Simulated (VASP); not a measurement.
# LuBr3 (Fm-3m) in VASP: a series of runs

One crystal, LuBr3, is run at these levels: PBE; tasks: single point, relaxation of cell and atoms.

Program: VASP 6.6.1. These are calculated values, not measurements. Logs are shortened: lines on timing, memory, paths and dates and some standing lists are left out, and cuts for length are marked.

### 1 The cell of the first run

It takes space group Fm-3m (No. 225, cubic). Conventional cell: a = 7.328 Å, b = 7.328 Å, c = 7.328 Å, α = 90.00°, β = 90.00°, γ = 90.00°. Lu (site symmetry m-3m) is surrounded by 8 Br at 3.17 Å. Br (site symmetry -43m) is surrounded by 4 Lu at 3.17 Å and 4 Br at 3.17 Å. Around Br (site symmetry m-3m) lie 8 Br at 3.17 Å.

The cell was built by a generator and needn't be a form met in nature.

### 2 Single point, PBE (species swapped into the V3Ru type (Fm-3m, No. 225))

INCAR

```
SYSTEM = LuBr3
PREC = Accurate ; ENCUT = 520
EDIFF = 1E-6 ; ISMEAR = 0
SIGMA = 0.02 ; LREAL = .FALSE.
LASPH = .TRUE. ; NELM = 100
ALGO = Normal ; ISIF = 2
LWAVE = .FALSE. ; LCHARG = .FALSE.
GGA = PE ; NBANDS = 31
```

KPOINTS

```
regular mesh
0
G
  6 6 6
  0 0 0
```

POSCAR

```
LuBr3
1.0
    0.0000000000      3.6638095073      3.6638095073
    3.6638095073      0.0000000000      3.6638095073
    3.6638095073      3.6638095073      0.0000000000
Lu Br
1 3
Direct
    0.0000000000      0.0000000000      0.0000000000
    0.2500000000      0.2500000000      0.2500000000
    0.7500000000      0.7500000000      0.7500000000
    0.5000000000      0.5000000000      0.5000000000
```

Potentials or basis: VASP PAW PBE potentials, release 64 (Lu, Br).

The run is started by

```console
$ cat potpaw_PBE.64/Lu/POTCAR potpaw_PBE.64/Br/POTCAR > POTCAR
$ mpirun -np 1 vasp_std > vasp.out
```

OUTCAR:

```text
SYSTEM = LuBr3
   PREC = Accurate
   ENCUT = 520
   EDIFF = 1E-6
   ISMEAR = 0
   LREAL = .FALSE.
   LASPH = .TRUE.
   NELM = 100
   ISIF = 2
   GGA = PE

 ion  position               nearest neighbor table
   1  0.000  0.000  0.000-   3 3.17   3 3.17   3 3.17   2 3.17   3 3.17   2 3.17   2 3.17   2 3.17

   2  0.250  0.250  0.250-   1 3.17   1 3.17   1 3.17   1 3.17
   3  0.750  0.750  0.750-   1 3.17   1 3.17   1 3.17   1 3.17
   4  0.500  0.500  0.500-

  LATTYP: Found a face centered cubic cell.
 ALAT       =     7.3276190146

  Lattice vectors:

 A1 = (   0.0000000000,   3.6638095073,   3.6638095073)
 A2 = (   3.6638095073,   0.0000000000,   3.6638095073)
 A3 = (   3.6638095073,   3.6638095073,   0.0000000000)

Analysis of symmetry for initial positions (statically):
=====================================================================
 Subroutine PRICEL returns:
 Original cell was already a primitive cell.

 Routine SETGRP: Setting up the symmetry group for a
 face centered cubic supercell.

 Subroutine GETGRP returns: Found 48 space group operations
 (whereof 48 operations were pure point group operations)
 out of a pool of 48 trial point group operations.

The static configuration has the point symmetry O_h .

Analysis of symmetry for dynamics (positions and initial velocities):
=====================================================================
 Subroutine PRICEL returns:
 Original cell was already a primitive cell.

 Routine SETGRP: Setting up the symmetry group for a
 face centered cubic supercell.

 Subroutine GETGRP returns: Found 48 space group operations
 (whereof 48 operations were pure point group operations)
 out of a pool of 48 trial point group operations.

The dynamic configuration has the point symmetry O_h .

 Subroutine INISYM returns: Found 48 space group operations
 (whereof 48 operations are pure point group operations),
 and found     1 'primitive' translations

----------------------------------------------------------------------------------------

                                     Primitive cell

  volume of cell :      98.3623

  direct lattice vectors                    reciprocal lattice vectors
     0.000000000  3.663809507  3.663809507    -0.136469977  0.136469977  0.136469977
[... 80 lines left out ...]
   NELM   =    100;   NELMIN=  2; NELMDL= -5     # of ELM steps
   EDIFF  = 0.1E-05   stopping-criterion for ELM
   LREAL  =      F    real-space projection
   EDIFFG = 0.1E-04   stopping-criterion for IOM
   NSW    =      0    number of steps for IOM
   IBRION =     -1    ionic relax: 0-MD 1-quasi-New 2-CG
   NFREE  =      0    steps in history (QN), initial steepest desc. (CG)
   ISIF   =      2    stress and relaxation
   ISYM   =      2    0-nonsym 1-usesym 2-fastsym
   POTIM  = 0.5000    time-step for ionic-motion
   TEBEG  =    0.0;   TEEND  =   0.0 temperature during run
   PSTRESS=    0.0 pullay stress
   NELECT =      46.0000    total number of electrons
   NUPDOWN=      -1.0000    fix difference up-down
   EMIN   =  10.00;   EMAX   =-10.00  energy-range for DOS
   EFERMI =   0.00;   METHOD = LEGACY
   ISMEAR =     0;   SIGMA  =   0.02  broadening in eV -4-tet -1-fermi 0-gaus
   EFERMI_NEDOS =   21; number of points for ismear=-14 and -15
   IALGO  =     38    algorithm
   IMIX   =      4    mixing-type and parameters
     AMIX     =   0.40;   BMIX     =  1.00
     AMIX_MAG =   1.60;   BMIX_MAG =  1.00
  volume/ion in A,a.u.               =      24.59       165.95
  Fermi-wavevector in a.u.,A,eV,Ry     =   1.270724  2.401320 21.969864  1.614739
  Thomas-Fermi vector in A             =   2.403696
   LORBIT       =      0    0 simple, 1 ext, 2 COOP (PROOUT), +10 PAW based schemes
   GGA     = PE    functional components
   LHFCALC =     F    Hartree Fock is set to
   AEXX    =    0.0000 exact exchange contribution
   IVDW    =     0    specifies the selected vdW correction
   LEPSILON=     F    determine dielectric tensor
   LRPA    =     F    only Hartree local field effects (RPA)
 non-spin polarized calculation
 Gauss-broadening in eV      SIGMA  =   0.02
  energy-cutoff  :      520.00
  volume of cell :       98.36
 maximum number of plane-waves:      2685
 NGX is ok and might be reduce to    40
   NGX = 19   NGY = 19   NGZ = 19

 number of electron      45.9999996 magnetization

 Free energy of the ion-electron system (eV)
  ---------------------------------------------------
  ext. energy  EPLUGINS =         0.00000000
  ---------------------------------------------------
  free energy    TOTEN  =       -13.68108254 eV

  energy without entropy =      -13.68108254  energy(sigma->0) =      -13.68108254

 E-fermi :   3.1984     XC(G=0): -10.0538

 val. band max:        3.1063373265   @ k =   0.5000   0.5000   0.0000
 cond. band min:       4.8928310830   @ k =   0.0000   0.0000   0.0000
 fundamental gap:      1.7864937566
 Fermi energy:         3.1984155495

 k-point     1 :       0.0000    0.0000    0.0000
  band No.  band energies     occupation
      1     -54.3360      2.00000
      2     -24.8893      2.00000
      3     -24.8893      2.00000
      4     -24.8893      2.00000
      5     -12.4868      2.00000
      6     -11.1136      2.00000
[... 533 lines left out ...]
     30      10.0807      0.00000
     31      10.5532      0.00000

------------------------ aborting loop because EDIFF is reached ----------------------------------------

  FORCE on cell =-STRESS in cart. coord.  units (eV):
  Direction    XX          YY          ZZ          XY          YZ          ZX
  --------------------------------------------------------------------------------------
  -------------------------------------------------------------------------------------
  Total        0.0151666      0.0151666      0.0151666      0.0000000     -0.0000000      0.0000000
  in kB        0.2470422      0.2470422      0.2470422      0.0000000     -0.0000000      0.0000000
  external PRESSURE =       0.2470422 kB  Pullay stress =       0.0000000 kB

 VOLUME and BASIS-vectors are now :
 -----------------------------------------------------------------------------
  energy-cutoff  :      520.00
  volume of cell :       98.36
      direct lattice vectors                 reciprocal lattice vectors
     0.000000000  3.663809507  3.663809507    -0.136469977  0.136469977  0.136469977
     3.663809507  0.000000000  3.663809507     0.136469977 -0.136469977  0.136469977
     3.663809507  3.663809507  0.000000000     0.136469977  0.136469977 -0.136469977

 POSITION                                       TOTAL-FORCE (eV/Angst)
 -----------------------------------------------------------------------------------
      0.00000      0.00000      0.00000         0.000000     -0.000000     -0.000000
      1.83190      1.83190      1.83190         0.000000     -0.000000      0.000000
      5.49571      5.49571      5.49571        -0.000000      0.000000     -0.000000
      3.66381      3.66381      3.66381         0.000000     -0.000000     -0.000000
 -----------------------------------------------------------------------------------
    total drift:                               -0.000000      0.000000      0.000000

  FREE ENERGIE OF THE ION-ELECTRON SYSTEM (eV)
  ---------------------------------------------------
  free  energy   TOTEN  =       -13.6810825440 eV

  energy  without entropy=      -13.6810825440  energy(sigma->0) =      -13.68108254
```

stdout:

```text
POSCAR found type information on POSCAR LuBr
 POSCAR found :  2 types and       4 ions
 scaLAPACK will be used
 LDA part: xc-table for (Slater+PW92), standard interpolation
 POSCAR, INCAR and KPOINTS ok, starting setup
 FFT: planning ... GRIDC
 FFT: planning ... GRID_SOFT
 FFT: planning ... GRID
 WAVECAR not read
 entering main loop
```

Wall time 46 s (1 thread of Intel Xeon Platinum 8488C (Sapphire Rapids), shared host); peak memory 0.26 GiB.

Results:

```yaml
Free_energy: -13.6811 eV
Pressure: 0.0 GPa
Band_gap_on_the_k_mesh: 1.79 eV, indirect (least direct gap 1.81 eV)
```

Levels at points of the mesh, in eV from the valence-band top:
| k point | band 19 | band 20 | band 21 | band 22 | band 23 | band 24 | band 25 | band 26 | band 27 | band 28 |
| --- | --- | --- | --- | --- | --- | --- | --- | --- | --- | --- |
| (0.00, 0.00, 0.00) | -2.96 | -2.96 | -0.90 | -0.90 | -0.90 | 1.79 | 1.79 | 1.80 | 4.56 | 4.56 |
| (0.50, 0.00, 0.00) | -3.02 | -2.60 | -0.77 | -0.77 | -0.26 | 3.02 | 3.43 | 3.43 | 3.92 | 4.24 |
| (0.50, 0.50, 0.00) | -2.08 | -1.68 | -1.41 | 0.00 | 0.00 | 1.81 | 2.59 | 2.70 | 3.47 | 3.47 |

Caveat: spin-orbit coupling is left out, which moves the levels of the heavy elements. A k mesh can miss the band edges.

### 3 Relaxation of cell and atoms, PBE (species swapped into the V3Ru type (Fm-3m, No. 225))

INCAR

```
  ALGO = Normal
  EDIFF = 1E-6
  EDIFFG = -0.01
  ENCUT = 600
  GGA = PE
  IBRION = 2
  ISIF = 3
  ISMEAR = 0
  LASPH = T
  LCHARG = F
  LREAL = F
  LWAVE = F
  NELM = 100
  NSW = 100
  PREC = Accurate
  SIGMA = 0.02
```

KPOINTS

```
k-points
0
Gamma
  6 6 6
```

POSCAR

```
LuBr3
1.0
    0.0000000000      3.6676454733      3.6676454733
    3.6676454733      0.0000000000      3.6676454733
    3.6676454733      3.6676454733      0.0000000000
Lu Br
1 3
Direct
    0.0000000000      0.0000000000      0.0000000000
    0.2500000000      0.2500000000      0.2500000000
    0.7500000000      0.7500000000      0.7500000000
    0.5000000000      0.5000000000      0.5000000000
```

Potentials or basis: VASP PAW PBE potentials, release 64 (Lu, Br).

The run is started by

```console
$ cat potpaw_PBE.64/Lu/POTCAR potpaw_PBE.64/Br/POTCAR > POTCAR
$ mpirun -np 1 vasp_std > vasp.out
```

Wall time 1.8 min (1 thread of Intel Xeon Platinum 8488C (Sapphire Rapids), shared host); peak memory 0.28 GiB.

Results (log left out):

* Free energy: -13.6810 eV
* Relaxed volume: 24.62 Å³/atom
* Relaxed cell: a = 5.184 Å, b = 5.184 Å, c = 5.184 Å, α = 60.00°, β = 60.00°, γ = 60.00°
* Space group after relaxing (to 0.05 Å): Fm-3m (No. 225)
* Energy gained by relaxing: 0.0 meV/atom
* Ionic steps: 2
* Pressure after relaxing: 0.0 GPa
* Band gap on the k mesh: 1.79 eV, indirect (least direct gap 1.81 eV)

Final structure:
```
CELL_PARAMETERS angstrom
0.00000 3.66551 3.66551
3.66551 0.00000 3.66551
3.66551 3.66551 0.00000
ATOMIC_POSITIONS crystal
Lu 0.00000 0.00000 0.00000
Br 0.25000 0.25000 0.25000
Br 0.75000 0.75000 0.75000
Br 0.50000 0.50000 0.50000
```

Levels at points of the mesh, in eV from the valence-band top:
```csv
k point,band 20,band 21,band 22,band 23,band 24,band 25,band 26,band 27
"(0.00, 0.00, 0.00)",-2.96,-0.90,-0.90,-0.90,1.79,1.79,1.80,4.56
"(0.50, 0.00, 0.00)",-2.59,-0.76,-0.76,-0.26,3.02,3.42,3.42,3.92
"(0.50, 0.50, 0.00)",-1.68,-1.41,0.00,0.00,1.81,2.59,2.70,3.46
```

Caveat: spin-orbit coupling is left out, which moves the levels of the heavy elements. A k mesh can miss the band edges.
